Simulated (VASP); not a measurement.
# MoOs (P-6m2) in VASP: notebook

The runs below take MoOs through single point, with PBEsol.

Program: VASP 6.6.1. These are calculated values, not measurements. Logs are shortened: lines on timing, memory, paths and dates and some standing lists are left out, and cuts for length are marked.

## (1) The cell of the first run

The structure is hexagonal, space group P-6m2 (No. 187). Conventional cell: a = 2.836 Å, b = 2.836 Å, c = 4.595 Å, α = 90.00°, β = 90.00°, γ = 120.00°. Within 3.7 Å of Mo (site symmetry -6m2) lie 6 Os at 2.82 Å and 6 Mo at 2.84 Å. Os (site symmetry -6m2) has 6 Mo at 2.82 Å and 6 Os at 2.84 Å within 3.7 Å.

## (2) Single point, PBEsol

INCAR reads:

```
PREC     = Accurate       # precision mode
ENCUT    = 600            # plane-wave cutoff, eV
EDIFF    = 1E-6           # SCF threshold, eV
ISMEAR   = 1              # smearing method
SIGMA    = 0.15           # smearing width, eV
LREAL    = F              # projectors in reciprocal space
LASPH    = T              # aspherical terms in the spheres
NELM     = 120            # most SCF steps
ALGO     = Normal         # electronic algorithm
ISIF     = 2              # what is computed and relaxed
LWAVE    = F              # write WAVECAR
LCHARG   = T              # write CHGCAR
GGA      = PS             # functional
LELF     = T              # ELF
LVHAR    = T            
NBANDS   = 18             # bands
GGA_COMPAT= F
```

KPOINTS reads:

```
Automatic mesh
0
Gamma
  12 12 7
```

POSCAR reads:

```
MoOs
1.0
    2.8363140864      0.0000000000      0.0000000000
   -1.4181570432      2.4563196817      0.0000000000
    0.0000000000      0.0000000000      4.5954510694
Mo Os
1 1
Direct
    0.6666666667      0.3333333333      0.5000000000
    0.3333333333      0.6666666667      0.0000000000
```

Potentials or basis: VASP PAW PBE potentials, release 64 (Mo_sv, Os).

Run with:

```sh
$ cat potpaw_PBE.64/Mo_sv/POTCAR potpaw_PBE.64/Os/POTCAR > POTCAR
$ mpirun -np 1 vasp_std > vasp.out
```

OUTCAR:

```text
PREC = Accurate
   ENCUT = 600
   EDIFF = 1E-6
   ISMEAR = 1
   LREAL = F
   LASPH = T
   NELM = 120
   ISIF = 2
   GGA = PS

 ion  position               nearest neighbor table
   1  0.667  0.333  0.500-   2 2.82   2 2.82   2 2.82   2 2.82   2 2.82   2 2.82
   2  0.333  0.667  0.000-   1 2.82   1 2.82   1 2.82   1 2.82   1 2.82   1 2.82

  LATTYP: Found a hexagonal cell.
 ALAT       =     2.8363140864
 C/A-ratio  =     1.6202193866

  Lattice vectors:

 A1 = (   2.8363140864,   0.0000000000,   0.0000000000)
 A2 = (  -1.4181570432,   2.4563196817,   0.0000000000)
 A3 = (   0.0000000000,   0.0000000000,   4.5954510694)

Analysis of symmetry for initial positions (statically):
=====================================================================
 Subroutine PRICEL returns:
 Original cell was already a primitive cell.

 Routine SETGRP: Setting up the symmetry group for a
 hexagonal supercell.

 Subroutine GETGRP returns: Found 12 space group operations
 (whereof 12 operations were pure point group operations)
 out of a pool of 24 trial point group operations.

The static configuration has the point symmetry D_3h.

Analysis of symmetry for dynamics (positions and initial velocities):
=====================================================================
 Subroutine PRICEL returns:
 Original cell was already a primitive cell.

 Routine SETGRP: Setting up the symmetry group for a
 hexagonal supercell.

 Subroutine GETGRP returns: Found 12 space group operations
 (whereof 12 operations were pure point group operations)
 out of a pool of 24 trial point group operations.

The dynamic configuration has the point symmetry D_3h.

 Subroutine INISYM returns: Found 12 space group operations
 (whereof 12 operations are pure point group operations),
 and found     1 'primitive' translations

----------------------------------------------------------------------------------------

                                     Primitive cell

  volume of cell :      32.0160

  direct lattice vectors                    reciprocal lattice vectors
     2.836314086  0.000000000  0.000000000     0.352570262  0.203556566  0.000000000
    -1.418157043  2.456319682  0.000000000     0.000000000  0.407113132  0.000000000
     0.000000000  0.000000000  4.595451069     0.000000000  0.000000000  0.217606495

  length of vectors
     2.836314086  2.836313766  4.595451069     0.407113086  0.407113132  0.217606495

[... 79 lines left out ...]
   NELM   =    120;   NELMIN=  2; NELMDL= -5     # of ELM steps
   EDIFF  = 0.1E-05   stopping-criterion for ELM
   LREAL  =      F    real-space projection
   EDIFFG = 0.1E-04   stopping-criterion for IOM
   NSW    =      0    number of steps for IOM
   IBRION =     -1    ionic relax: 0-MD 1-quasi-New 2-CG
   NFREE  =      0    steps in history (QN), initial steepest desc. (CG)
   ISIF   =      2    stress and relaxation
   ISYM   =      2    0-nonsym 1-usesym 2-fastsym
   POTIM  = 0.5000    time-step for ionic-motion
   TEBEG  =    0.0;   TEEND  =   0.0 temperature during run
   PSTRESS=    0.0 pullay stress
   NELECT =      22.0000    total number of electrons
   NUPDOWN=      -1.0000    fix difference up-down
   EMIN   =  10.00;   EMAX   =-10.00  energy-range for DOS
   EFERMI =   0.00;   METHOD = LEGACY
   ISMEAR =     1;   SIGMA  =   0.15  broadening in eV -4-tet -1-fermi 0-gaus
   EFERMI_NEDOS =   21; number of points for ismear=-14 and -15
   IALGO  =     38    algorithm
   IMIX   =      4    mixing-type and parameters
     AMIX     =   0.40;   BMIX     =  1.00
     AMIX_MAG =   1.60;   BMIX_MAG =  1.00
  volume/ion in A,a.u.               =      16.01       108.03
  Fermi-wavevector in a.u.,A,eV,Ry     =   1.444641  2.729976 28.395191  2.086988
  Thomas-Fermi vector in A             =   2.562913
   LORBIT       =      0    0 simple, 1 ext, 2 COOP (PROOUT), +10 PAW based schemes
   GGA     = PS    functional components
   LHFCALC =     F    Hartree Fock is set to
   AEXX    =    0.0000 exact exchange contribution
   IVDW    =     0    specifies the selected vdW correction
   LEPSILON=     F    determine dielectric tensor
   LRPA    =     F    only Hartree local field effects (RPA)
 non-spin polarized calculation
 Methfessel and Paxton  Order N= 1 SIGMA  =   0.15
  energy-cutoff  :      600.00
  volume of cell :       32.02
 maximum number of plane-waves:      1093
 NGX is ok and might be reduce to    24
   NGX = 11   NGY = 11   NGZ = 19

 number of electron      22.0000002 magnetization

 Free energy of the ion-electron system (eV)
  ---------------------------------------------------
  ext. energy  EPLUGINS =         0.00000000
  ---------------------------------------------------
  free energy    TOTEN  =       -23.63248635 eV

  energy without entropy =      -23.63271195  energy(sigma->0) =      -23.63256155

 E-fermi :   9.3116     XC(G=0): -13.3844

 val. band max:        9.3012280132   @ k =   0.3333  -0.0000   0.2857
 cond. band min:       9.3209308127   @ k =   0.1667   0.0833   0.0000
 fundamental gap:      0.0197027995
 Fermi energy:         9.3115978078

 k-point     1 :       0.0000    0.0000    0.0000
  band No.  band energies     occupation
      1     -51.3770      2.00000
      2     -25.5307      2.00000
      3     -24.9086      2.00000
      4     -24.9086      2.00000
      5       0.9278      2.00000
      6       4.0227      2.00000
[... 481 lines left out ...]
      5       3.6767      2.00000
      6       4.9176      2.00000
[... 10 lines left out ...]
     17      19.4091      0.00000
     18      21.1655      0.00000

 [... further k-points ...]

------------------------ aborting loop because EDIFF is reached ----------------------------------------

  FORCE on cell =-STRESS in cart. coord.  units (eV):
  Direction    XX          YY          ZZ          XY          YZ          ZX
  --------------------------------------------------------------------------------------
  -------------------------------------------------------------------------------------
  Total       -5.0839030     -5.0839015     -5.4575949      0.0000000      0.0000000      0.0000000
  in kB     -254.4136953   -254.4136186   -273.1143530      0.0000000      0.0000000      0.0000000
  external PRESSURE =    -260.6472223 kB  Pullay stress =       0.0000000 kB

 VOLUME and BASIS-vectors are now :
 -----------------------------------------------------------------------------
  energy-cutoff  :      600.00
  volume of cell :       32.02
      direct lattice vectors                 reciprocal lattice vectors
     2.836314086  0.000000000  0.000000000     0.352570262  0.203556566  0.000000000
    -1.418157043  2.456319682  0.000000000     0.000000000  0.407113132  0.000000000
     0.000000000  0.000000000  4.595451069     0.000000000  0.000000000  0.217606495

 POSITION                                       TOTAL-FORCE (eV/Angst)
 -----------------------------------------------------------------------------------
      1.41816      0.81877      2.29773        -0.000000     -0.000000      0.000000
     -0.00000      1.63755      0.00000         0.000000      0.000000      0.000000
 -----------------------------------------------------------------------------------
    total drift:                               -0.000000      0.000001      0.000000

  FREE ENERGIE OF THE ION-ELECTRON SYSTEM (eV)
  ---------------------------------------------------
  free  energy   TOTEN  =       -23.6324863495 eV

  energy  without entropy=      -23.6327119473  energy(sigma->0) =      -23.63256155
```

Wall time 52 s (1 thread of Intel Xeon 8481C, shared host); peak memory 0.2 GiB.

Results:

```
Free energy            : -23.6325 eV
Pressure               : -26.1 GPa
Band gap on the k mesh : zero (bands 11 and 12 overlap by 2.58 eV)
```

Caveat: the cell stands under tension; the PAW data sets were made with another functional, which shifts forces and pressure a little; spin-orbit coupling is left out, which moves the levels of the heavy elements.

## (3) Single point, PBEsol

This run uses another cell than the first one, of 15.71 Å³/atom.

INCAR reads:

```
SYSTEM = MoOs
PREC = Accurate
ENCUT = 600
EDIFF = 1E-6
ISMEAR = 1
SIGMA = 0.15
LREAL = .False.
LASPH = .True.
NELM = 120
ALGO = Normal
ISIF = 2
LWAVE = .False.
LCHARG = .False.
GGA = PS
NBANDS = 18
GGA_COMPAT = .False.
```

KPOINTS reads:

```
Automatic mesh
0
Gamma
  12 12 7
  0 0 0
```

POSCAR reads:

```
MoOs
1.0
    2.8183622505      0.0000000000      0.0000000000
   -1.4091811253      2.4407729381      0.0000000000
    0.0000000000      0.0000000000      4.5663651568
Mo Os
1 1
Direct
    0.6666666667      0.3333333333      0.5000000000
    0.3333333333      0.6666666667      0.0000000000
```

Potentials or basis: VASP PAW PBE potentials, release 64 (Mo_sv, Os).

Run with:

```sh
$ cat potpaw_PBE.64/Mo_sv/POTCAR potpaw_PBE.64/Os/POTCAR > POTCAR
$ mpirun -np 1 vasp_std > vasp.out
```

Run time: 65 s. Hardware: 1 thread of Intel Xeon 8481C, shared host; peak memory 0.2 GiB.

It converged, with:

* Free energy: -23.7225 eV
* Pressure: -21.7 GPa
* Band gap on the k mesh: zero (bands 11 and 12 overlap by 2.66 eV)

Stress tensor (GPa, compression positive):
```
-21.09   0.00   0.00
  0.00 -21.09   0.00
  0.00   0.00 -22.78
```

Levels at points of the mesh, in eV from the Fermi level:
| k point | band 9 | band 10 | band 11 | band 12 | band 13 | band 14 |
| --- | --- | --- | --- | --- | --- | --- |
| (0.00, 0.00, 0.00) | -1.40 | -0.29 | -0.29 | -0.09 | -0.09 | 0.95 |
| (0.50, 0.00, 0.00) | -1.30 | -1.14 | -0.53 | 2.49 | 3.56 | 4.23 |

Caveat: the cell stands under tension; the PAW data sets were made with another functional, which shifts forces and pressure a little; spin-orbit coupling is left out, which moves the levels of the heavy elements.

(Part 1 of 3 ends here.)

The gap in the log of VASP goes by the Fermi energy; the results here count the filled bands.